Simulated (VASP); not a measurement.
# Rb3GaBr6 (Fm-3m) in VASP: notebook, part 2 of 2

VASP 6.6.1. Earlier steps stand in the parts before.

### Step 3. Single point, PBEsol

This run uses another cell than the first one, of 39.26 Å³/atom.

The input, INCAR:

```
SYSTEM = Rb3GaBr6
PREC = Accurate
ENCUT = 520
EDIFF = 1E-6
ISMEAR = 0
SIGMA = 0.02
LREAL = .FALSE.
LASPH = .TRUE.
NELM = 80
ALGO = Normal
ISIF = 2
LWAVE = .FALSE.
LCHARG = .FALSE.
GGA = PS
NBANDS = 52
```

The input, KPOINTS:

```
Automatic mesh
0
G
  4 4 4
  0 0 0
```

The input, POSCAR:

```
Rb3GaBr6
1.0
    0.0000000000      5.8119520000      5.8119520000
    5.8119520000      0.0000000000      5.8119520000
    5.8119520000      5.8119520000      0.0000000000
Rb Ga Br
3 1 6
Direct
    0.7500000000      0.7500000000      0.7500000000
    0.2500000000      0.2500000000      0.2500000000
    0.5000000000      0.5000000000      0.5000000000
    0.0000000000      0.0000000000      0.0000000000
    0.7789940000      0.2210060000      0.2210060000
    0.2210060000      0.2210060000      0.7789940000
    0.2210060000      0.7789940000      0.7789940000
    0.2210060000      0.7789940000      0.2210060000
    0.7789940000      0.2210060000      0.7789940000
    0.7789940000      0.7789940000      0.2210060000
```

Potentials or basis: VASP PAW PBE potentials, release 64 (Rb_sv, Ga_d, Br).

Run with:

```console
> cat potpaw_PBE.64/Rb_sv/POTCAR potpaw_PBE.64/Ga_d/POTCAR potpaw_PBE.64/Br/POTCAR > POTCAR
> mpirun -np 1 vasp_std > vasp.out
```

OUTCAR:

```text
SYSTEM = Rb3GaBr6
   PREC = Accurate
   ENCUT = 520
   EDIFF = 1E-6
   ISMEAR = 0
   LREAL = .FALSE.
   LASPH = .TRUE.
   NELM = 80
   ISIF = 2
   GGA = PS

 ion  position               nearest neighbor table
   1  0.750  0.750  0.750-   7 4.12   9 4.12  10 4.12  10 4.12   6 4.12   9 4.12   6 4.12   7 4.12
                             5 4.12   5 4.12   8 4.12   8 4.12   3 5.03   3 5.03   3 5.03   3 5.03
   2  0.250  0.250  0.250-   5 4.12  10 4.12   8 4.12  10 4.12   6 4.12   5 4.12   6 4.12   8 4.12
                             9 4.12   7 4.12   9 4.12   7 4.12   3 5.03   3 5.03   3 5.03   3 5.03
   3  0.500  0.500  0.500-   5 3.24   6 3.24   7 3.24   8 3.24   9 3.24  10 3.24   1 5.03   2 5.03
                             2 5.03   2 5.03   2 5.03   1 5.03   1 5.03   1 5.03
   4  0.000  0.000  0.000-   5 2.57   6 2.57   7 2.57   8 2.57   9 2.57  10 2.57
   5  0.779  0.221  0.221-   4 2.57   3 3.24   2 4.12   2 4.12   1 4.12   1 4.12
   6  0.221  0.221  0.779-   4 2.57   3 3.24   2 4.12   1 4.12   1 4.12   2 4.12
   7  0.221  0.779  0.779-   4 2.57   3 3.24   1 4.12   1 4.12   2 4.12   2 4.12
   8  0.221  0.779  0.221-   4 2.57   3 3.24   2 4.12   2 4.12   1 4.12   1 4.12
   9  0.779  0.221  0.779-   4 2.57   3 3.24   1 4.12   1 4.12   2 4.12   2 4.12
  10  0.779  0.779  0.221-   4 2.57   3 3.24   1 4.12   1 4.12   2 4.12   2 4.12

  LATTYP: Found a face centered cubic cell.
 ALAT       =    11.6239040000

  Lattice vectors:

 A1 = (   0.0000000000,   5.8119520000,   5.8119520000)
 A2 = (   5.8119520000,   0.0000000000,   5.8119520000)
 A3 = (   5.8119520000,   5.8119520000,   0.0000000000)

Analysis of symmetry for initial positions (statically):
=====================================================================
 Subroutine PRICEL returns:
 Original cell was already a primitive cell.

 Routine SETGRP: Setting up the symmetry group for a
 face centered cubic supercell.

 Subroutine GETGRP returns: Found 48 space group operations
 (whereof 48 operations were pure point group operations)
 out of a pool of 48 trial point group operations.

The static configuration has the point symmetry O_h .

Analysis of symmetry for dynamics (positions and initial velocities):
=====================================================================
 Subroutine PRICEL returns:
 Original cell was already a primitive cell.

 Routine SETGRP: Setting up the symmetry group for a
 face centered cubic supercell.

 Subroutine GETGRP returns: Found 48 space group operations
 (whereof 48 operations were pure point group operations)
 out of a pool of 48 trial point group operations.

The dynamic configuration has the point symmetry O_h .

 Subroutine INISYM returns: Found 48 space group operations
 (whereof 48 operations are pure point group operations),
 and found     1 'primitive' translations

----------------------------------------------------------------------------------------

                                     Primitive cell

  volume of cell :     392.6414

  direct lattice vectors                    reciprocal lattice vectors
     0.000000000  5.811952000  5.811952000    -0.086029616  0.086029616  0.086029616
     5.811952000  0.000000000  5.811952000     0.086029616 -0.086029616  0.086029616
     5.811952000  5.811952000  0.000000000     0.086029616  0.086029616 -0.086029616

  length of vectors
     8.219341342  8.219341342  8.219341342     0.149007666  0.149007666  0.149007666

  position of ions in fractional coordinates (direct lattice)
     0.750000000  0.750000000  0.750000000
     0.250000000  0.250000000  0.250000000
     0.500000000  0.500000000  0.500000000
     0.000000000  0.000000000  0.000000000
     0.778994000  0.221006000  0.221006000
     0.221006000  0.221006000  0.778994000
[... 62 lines left out ...]
 SYSTEM =  Rb3GaBr6
   PREC   = accura    normal or accurate (medium, high low for compatibility)
   ISTART =      0    job   : 0-new  1-cont  2-samecut
   ICHARG =      2    charge: 1-file 2-atom 10-const
   ISPIN  =      1    spin polarized calculation?
   LNONCOLLINEAR =      F non collinear calculations
   LSORBIT =      F    spin-orbit coupling
   LASPH  =      T    aspherical Exc in radial PAW
   ENCUT  =  520.0 eV  38.22 Ry    6.18 a.u.  15.28 15.28 15.28*2*pi/ulx,y,z
   NELM   =     80;   NELMIN=  2; NELMDL= -5     # of ELM steps
   EDIFF  = 0.1E-05   stopping-criterion for ELM
   LREAL  =      F    real-space projection
   EDIFFG = 0.1E-04   stopping-criterion for IOM
   NSW    =      0    number of steps for IOM
   IBRION =     -1    ionic relax: 0-MD 1-quasi-New 2-CG
   NFREE  =      0    steps in history (QN), initial steepest desc. (CG)
   ISIF   =      2    stress and relaxation
   ISYM   =      2    0-nonsym 1-usesym 2-fastsym
   POTIM  = 0.5000    time-step for ionic-motion
   TEBEG  =    0.0;   TEEND  =   0.0 temperature during run
   PSTRESS=    0.0 pullay stress
   NELECT =      82.0000    total number of electrons
   NUPDOWN=      -1.0000    fix difference up-down
   EMIN   =  10.00;   EMAX   =-10.00  energy-range for DOS
   EFERMI =   0.00;   METHOD = LEGACY
   ISMEAR =     0;   SIGMA  =   0.02  broadening in eV -4-tet -1-fermi 0-gaus
   EFERMI_NEDOS =   21; number of points for ismear=-14 and -15
   IALGO  =     38    algorithm
   IMIX   =      4    mixing-type and parameters
     AMIX     =   0.40;   BMIX     =  1.00
     AMIX_MAG =   1.60;   BMIX_MAG =  1.00
  volume/ion in A,a.u.               =      39.26       264.97
  Fermi-wavevector in a.u.,A,eV,Ry     =   0.971287  1.835466 12.835706  0.943398
  Thomas-Fermi vector in A             =   2.101491
   LORBIT       =      0    0 simple, 1 ext, 2 COOP (PROOUT), +10 PAW based schemes
   GGA     = PS    functional components
   LHFCALC =     F    Hartree Fock is set to
   AEXX    =    0.0000 exact exchange contribution
   IVDW    =     0    specifies the selected vdW correction
   LEPSILON=     F    determine dielectric tensor
   LRPA    =     F    only Hartree local field effects (RPA)
 non-spin polarized calculation
 Gauss-broadening in eV      SIGMA  =   0.02
  energy-cutoff  :      520.00
  volume of cell :      392.64
 maximum number of plane-waves:     10657
 NGX is ok and might be reduce to    64
   NGX = 31   NGY = 31   NGZ = 31

 number of electron      81.9999989 magnetization

 Free energy of the ion-electron system (eV)
  ---------------------------------------------------
  ext. energy  EPLUGINS =         0.00000000
  ---------------------------------------------------
  free energy    TOTEN  =       -30.56202975 eV

  energy without entropy =      -30.56202975  energy(sigma->0) =      -30.56202975

 E-fermi :  -0.9816     XC(G=0):  -7.3880

 val. band max:       -1.1645940514   @ k =   0.0000   0.0000   0.0000
 cond. band min:       0.9080931329   @ k =   0.0000   0.0000   0.0000
 fundamental gap:      2.0726871843
 Fermi energy:        -0.9816456978

 k-point     1 :       0.0000    0.0000    0.0000
  band No.  band energies     occupation
      1     -26.7471      2.00000
      2     -26.7467      2.00000
      3     -26.1511      2.00000
      4     -15.2620      2.00000
      5     -15.2620      2.00000
      6     -15.0100      2.00000
[... 429 lines left out ...]
     51       5.9392      0.00000
     52       5.9510      0.00000

------------------------ aborting loop because EDIFF is reached ----------------------------------------

  FORCE on cell =-STRESS in cart. coord.  units (eV):
  Direction    XX          YY          ZZ          XY          YZ          ZX
  --------------------------------------------------------------------------------------
  -------------------------------------------------------------------------------------
  Total       -2.7671683     -2.7671683     -2.7671683     -0.0000000      0.0000000      0.0000000
  in kB      -11.2914599    -11.2914599    -11.2914599     -0.0000000      0.0000000      0.0000000
  external PRESSURE =     -11.2914599 kB  Pullay stress =       0.0000000 kB

 VOLUME and BASIS-vectors are now :
 -----------------------------------------------------------------------------
  energy-cutoff  :      520.00
  volume of cell :      392.64
      direct lattice vectors                 reciprocal lattice vectors
     0.000000000  5.811952000  5.811952000    -0.086029616  0.086029616  0.086029616
     5.811952000  0.000000000  5.811952000     0.086029616 -0.086029616  0.086029616
     5.811952000  5.811952000  0.000000000     0.086029616  0.086029616 -0.086029616

 POSITION                                       TOTAL-FORCE (eV/Angst)
 -----------------------------------------------------------------------------------
      8.71793      8.71793      8.71793        -0.000000      0.000000     -0.000000
      2.90598      2.90598      2.90598        -0.000000      0.000000     -0.000000
      5.81195      5.81195      5.81195        -0.000000      0.000000     -0.000000
      0.00000      0.00000      0.00000        -0.000000      0.000000     -0.000000
      2.56895      5.81195      5.81195        -0.171799      0.000000     -0.000000
      5.81195      5.81195      2.56895        -0.000000      0.000000     -0.171799
      9.05495      5.81195      5.81195         0.171799      0.000000     -0.000000
      5.81195      2.56895      5.81195        -0.000000     -0.171799     -0.000000
      5.81195      9.05495      5.81195        -0.000000      0.171799     -0.000000
      5.81195      5.81195      9.05495        -0.000000      0.000000      0.171799
 -----------------------------------------------------------------------------------
    total drift:                                0.000000      0.000000      0.000000

  FREE ENERGIE OF THE ION-ELECTRON SYSTEM (eV)
  ---------------------------------------------------
  free  energy   TOTEN  =       -30.5620297539 eV

  energy  without entropy=      -30.5620297539  energy(sigma->0) =      -30.56202975
```

Run time: 5.6 min. Hardware: 1 thread of Intel Xeon Platinum 8488C (Sapphire Rapids), shared host; peak memory 0.63 GiB.

Results:

| Property | Result |
| --- | --- |
| Free energy | -30.5620 eV |
| Pressure | -1.1 GPa |
| Largest force | 0.172 eV/Å |
| Band gap on the k mesh | 2.07 eV |

Forces in eV/Å, atoms in the order of the input:
```
Rb   0.000  0.000  0.000
Rb   0.000  0.000  0.000
Rb   0.000  0.000  0.000
Ga   0.000  0.000  0.000
Br  -0.172  0.000  0.000
Br   0.000  0.000 -0.172
Br   0.172  0.000  0.000
Br   0.000 -0.172  0.000
Br   0.000  0.172  0.000
Br   0.000  0.000  0.172
```

Caveat: the PAW data sets were made with another functional, which shifts forces and pressure a little. A k mesh can miss the band edges.

### Step 4. Single point, PBEsol (strained)

The input, INCAR:

```
  ALGO = Normal
  EDIFF = 1E-6
  ENCUT = 520
  GGA = PS
  ISIF = 2
  ISMEAR = 0
  LASPH = T
  LCHARG = F
  LREAL = F
  LWAVE = F
  NBANDS = 52
  NELM = 100
  PREC = Accurate
  SIGMA = 0.02
```

The input, KPOINTS:

```
k-points
0
Gamma
  4 4 4
```

The input, POSCAR:

```
Rb3GaBr6
1.0
    0.0000000000      5.9947378904      5.9947378904
    5.9947378904      0.0000000000      5.9947378904
    5.9947378904      5.9947378904      0.0000000000
Rb Ga Br
3 1 6
Direct
    0.7500000000      0.7500000000      0.7500000000
    0.2500000000      0.2500000000      0.2500000000
    0.5000000000      0.5000000000      0.5000000000
    0.0000000000      0.0000000000      0.0000000000
    0.7901003757      0.2098996243      0.2098996243
    0.2098996243      0.2098996243      0.7901003757
    0.2098996243      0.7901003757      0.7901003757
    0.2098996243      0.7901003757      0.2098996243
    0.7901003757      0.2098996243      0.7901003757
    0.7901003757      0.7901003757      0.2098996243
```

Run with:

```console
> cat potpaw_PBE.64/Rb_sv/POTCAR potpaw_PBE.64/Ga_d/POTCAR potpaw_PBE.64/Br/POTCAR > POTCAR
> mpirun -np 1 vasp_std > vasp.out
```

Wall time 3.2 min (1 thread of Intel Xeon Platinum 8488C (Sapphire Rapids), shared host); peak memory 0.66 GiB.

Results (log left out):

```
Free energy            : -30.1903 eV
Pressure               : -0.9 GPa
Largest force          : 0.456 eV/Å
Band gap on the k mesh : 2.27 eV
```

Forces in eV/Å, atoms in the order of the input:
```
Rb   0.000  0.000  0.000
Rb   0.000  0.000  0.000
Rb   0.000  0.000  0.000
Ga   0.000  0.000  0.000
Br   0.456  0.000  0.000
Br   0.000  0.000  0.456
Br  -0.456  0.000  0.000
Br   0.000  0.456  0.000
Br   0.000 -0.456  0.000
Br   0.000  0.000 -0.456
```

Levels at points of the mesh, in eV from the valence-band top:
| k point | band 38 | band 39 | band 40 | band 41 | band 42 | band 43 | band 44 | band 45 |
| --- | --- | --- | --- | --- | --- | --- | --- | --- |
| (0.00, 0.00, 0.00) | -0.53 | 0.00 | 0.00 | 0.00 | 2.27 | 3.84 | 5.05 | 5.64 |
| (0.50, 0.00, 0.00) | -0.56 | -0.12 | -0.12 | -0.09 | 3.09 | 4.63 | 4.68 | 5.24 |
| (0.50, 0.50, 0.00) | -0.59 | -0.27 | -0.27 | -0.01 | 2.90 | 5.09 | 5.34 | 5.41 |

Caveat: the cell differs from its parent crystal (strained); the PAW data sets were made with another functional, which shifts forces and pressure a little.

### Step 5. Single point, PBEsol (strained)

The input, INCAR:

```
SYSTEM = Rb3GaBr6
PREC     = Accurate       ! precision mode
ENCUT    = 520            ! plane-wave cutoff, eV
EDIFF    = 1E-6           ! SCF threshold, eV
ISMEAR   = 0              ! smearing method
SIGMA    = 0.02           ! smearing width, eV
LREAL    = .FALSE.        ! projectors in reciprocal space
LASPH    = .TRUE.         ! aspherical terms in the spheres
NELM     = 60             ! most SCF steps
ALGO     = Normal         ! electronic algorithm
ISIF     = 2              ! what is computed and relaxed
LWAVE    = .FALSE.        ! write WAVECAR
LCHARG   = .FALSE.        ! write CHGCAR
GGA      = PS             ! functional
NBANDS   = 52             ! bands
```

The input, KPOINTS:

```
Automatic mesh
0
G
  4 4 4
  0 0 0
```

POSCAR: that of step 4 with these lines changed.

```diff
@@ -2,5 +2,5 @@
 1.0
-    0.0000000000      5.9947378904      5.9947378904
-    5.9947378904      0.0000000000      5.9947378904
-    5.9947378904      5.9947378904      0.0000000000
+    0.0000000000      6.0519274981      6.0519274981
+    6.0519274981      0.0000000000      6.0519274981
+    6.0519274981      6.0519274981      0.0000000000
 Rb Ga Br
```

Run with:

```console
> cat potpaw_PBE.64/Rb_sv/POTCAR potpaw_PBE.64/Ga_d/POTCAR potpaw_PBE.64/Br/POTCAR > POTCAR
> mpirun -np 1 vasp_std > vasp.out
```

It took 2.8 min on 1 thread of Intel Xeon Platinum 8488C (Sapphire Rapids), shared host; peak memory 0.67 GiB.

Results (log left out):

| Item | Value |
| --- | --- |
| Free energy | -30.1035 eV |
| Pressure | -1.3 GPa |
| Largest force | 0.289 eV/Å |
| Band gap on the k mesh | 2.17 eV |

Forces on the atoms (eV/Å):
```
Rb   0.000  0.000  0.000
Rb   0.000  0.000  0.000
Rb   0.000  0.000  0.000
Ga   0.000  0.000  0.000
Br   0.289  0.000  0.000
Br   0.000  0.000  0.289
Br  -0.289  0.000  0.000
Br   0.000  0.289  0.000
Br   0.000 -0.289  0.000
Br   0.000  0.000 -0.289
```

Levels at points of the mesh, in eV from the valence-band top:
```
           k point  band 37  band 38  band 39  band 40  band 41  band 42  band 43  band 44  band 45  band 46
(0.00, 0.00, 0.00)    -0.51    -0.51     0.00     0.00     0.00     2.17     3.82     5.04     5.60     5.60
(0.50, 0.00, 0.00)    -0.54    -0.54    -0.12    -0.12    -0.08     2.94     4.57     4.66     5.21     6.13
(0.50, 0.50, 0.00)    -0.56    -0.56    -0.25    -0.25    -0.01     2.78     5.03     5.30     5.35     6.14
```

Caveat: the cell differs from its parent crystal (strained); the PAW data sets were made with another functional, which shifts forces and pressure a little.

### Step 6. Summary

```csv
cell,gap on the mesh (eV),pressure (GPa),largest force (eV/Å)
"a = 7.892 Å, angles 60.0°, 10 atoms, atomic positions A",1.98,0.1,0.87
"a = 8.219 Å, angles 60.0°, 10 atoms, atomic positions B",2.07,-1.1,0.17
"a = 8.478 Å, angles 60.0°, 10 atoms, atomic positions C",2.27,-0.9,0.46
"a = 8.559 Å, angles 60.0°, 10 atoms, atomic positions C",2.17,-1.3,0.29
```

Alike in all rows: task single point; level PBEsol; potentials or basis VASP PAW PBE potentials, release 64 (Rb_sv, Ga_d, Br); no spin polarisation; k mesh 4 × 4 × 4; cutoff (eV) 520; smearing gaussian 0.02 eV.

Caveats: the PAW data sets were made with another functional, which shifts forces and pressure a little.

Absolute energies hang on the potentials; compare differences alone.
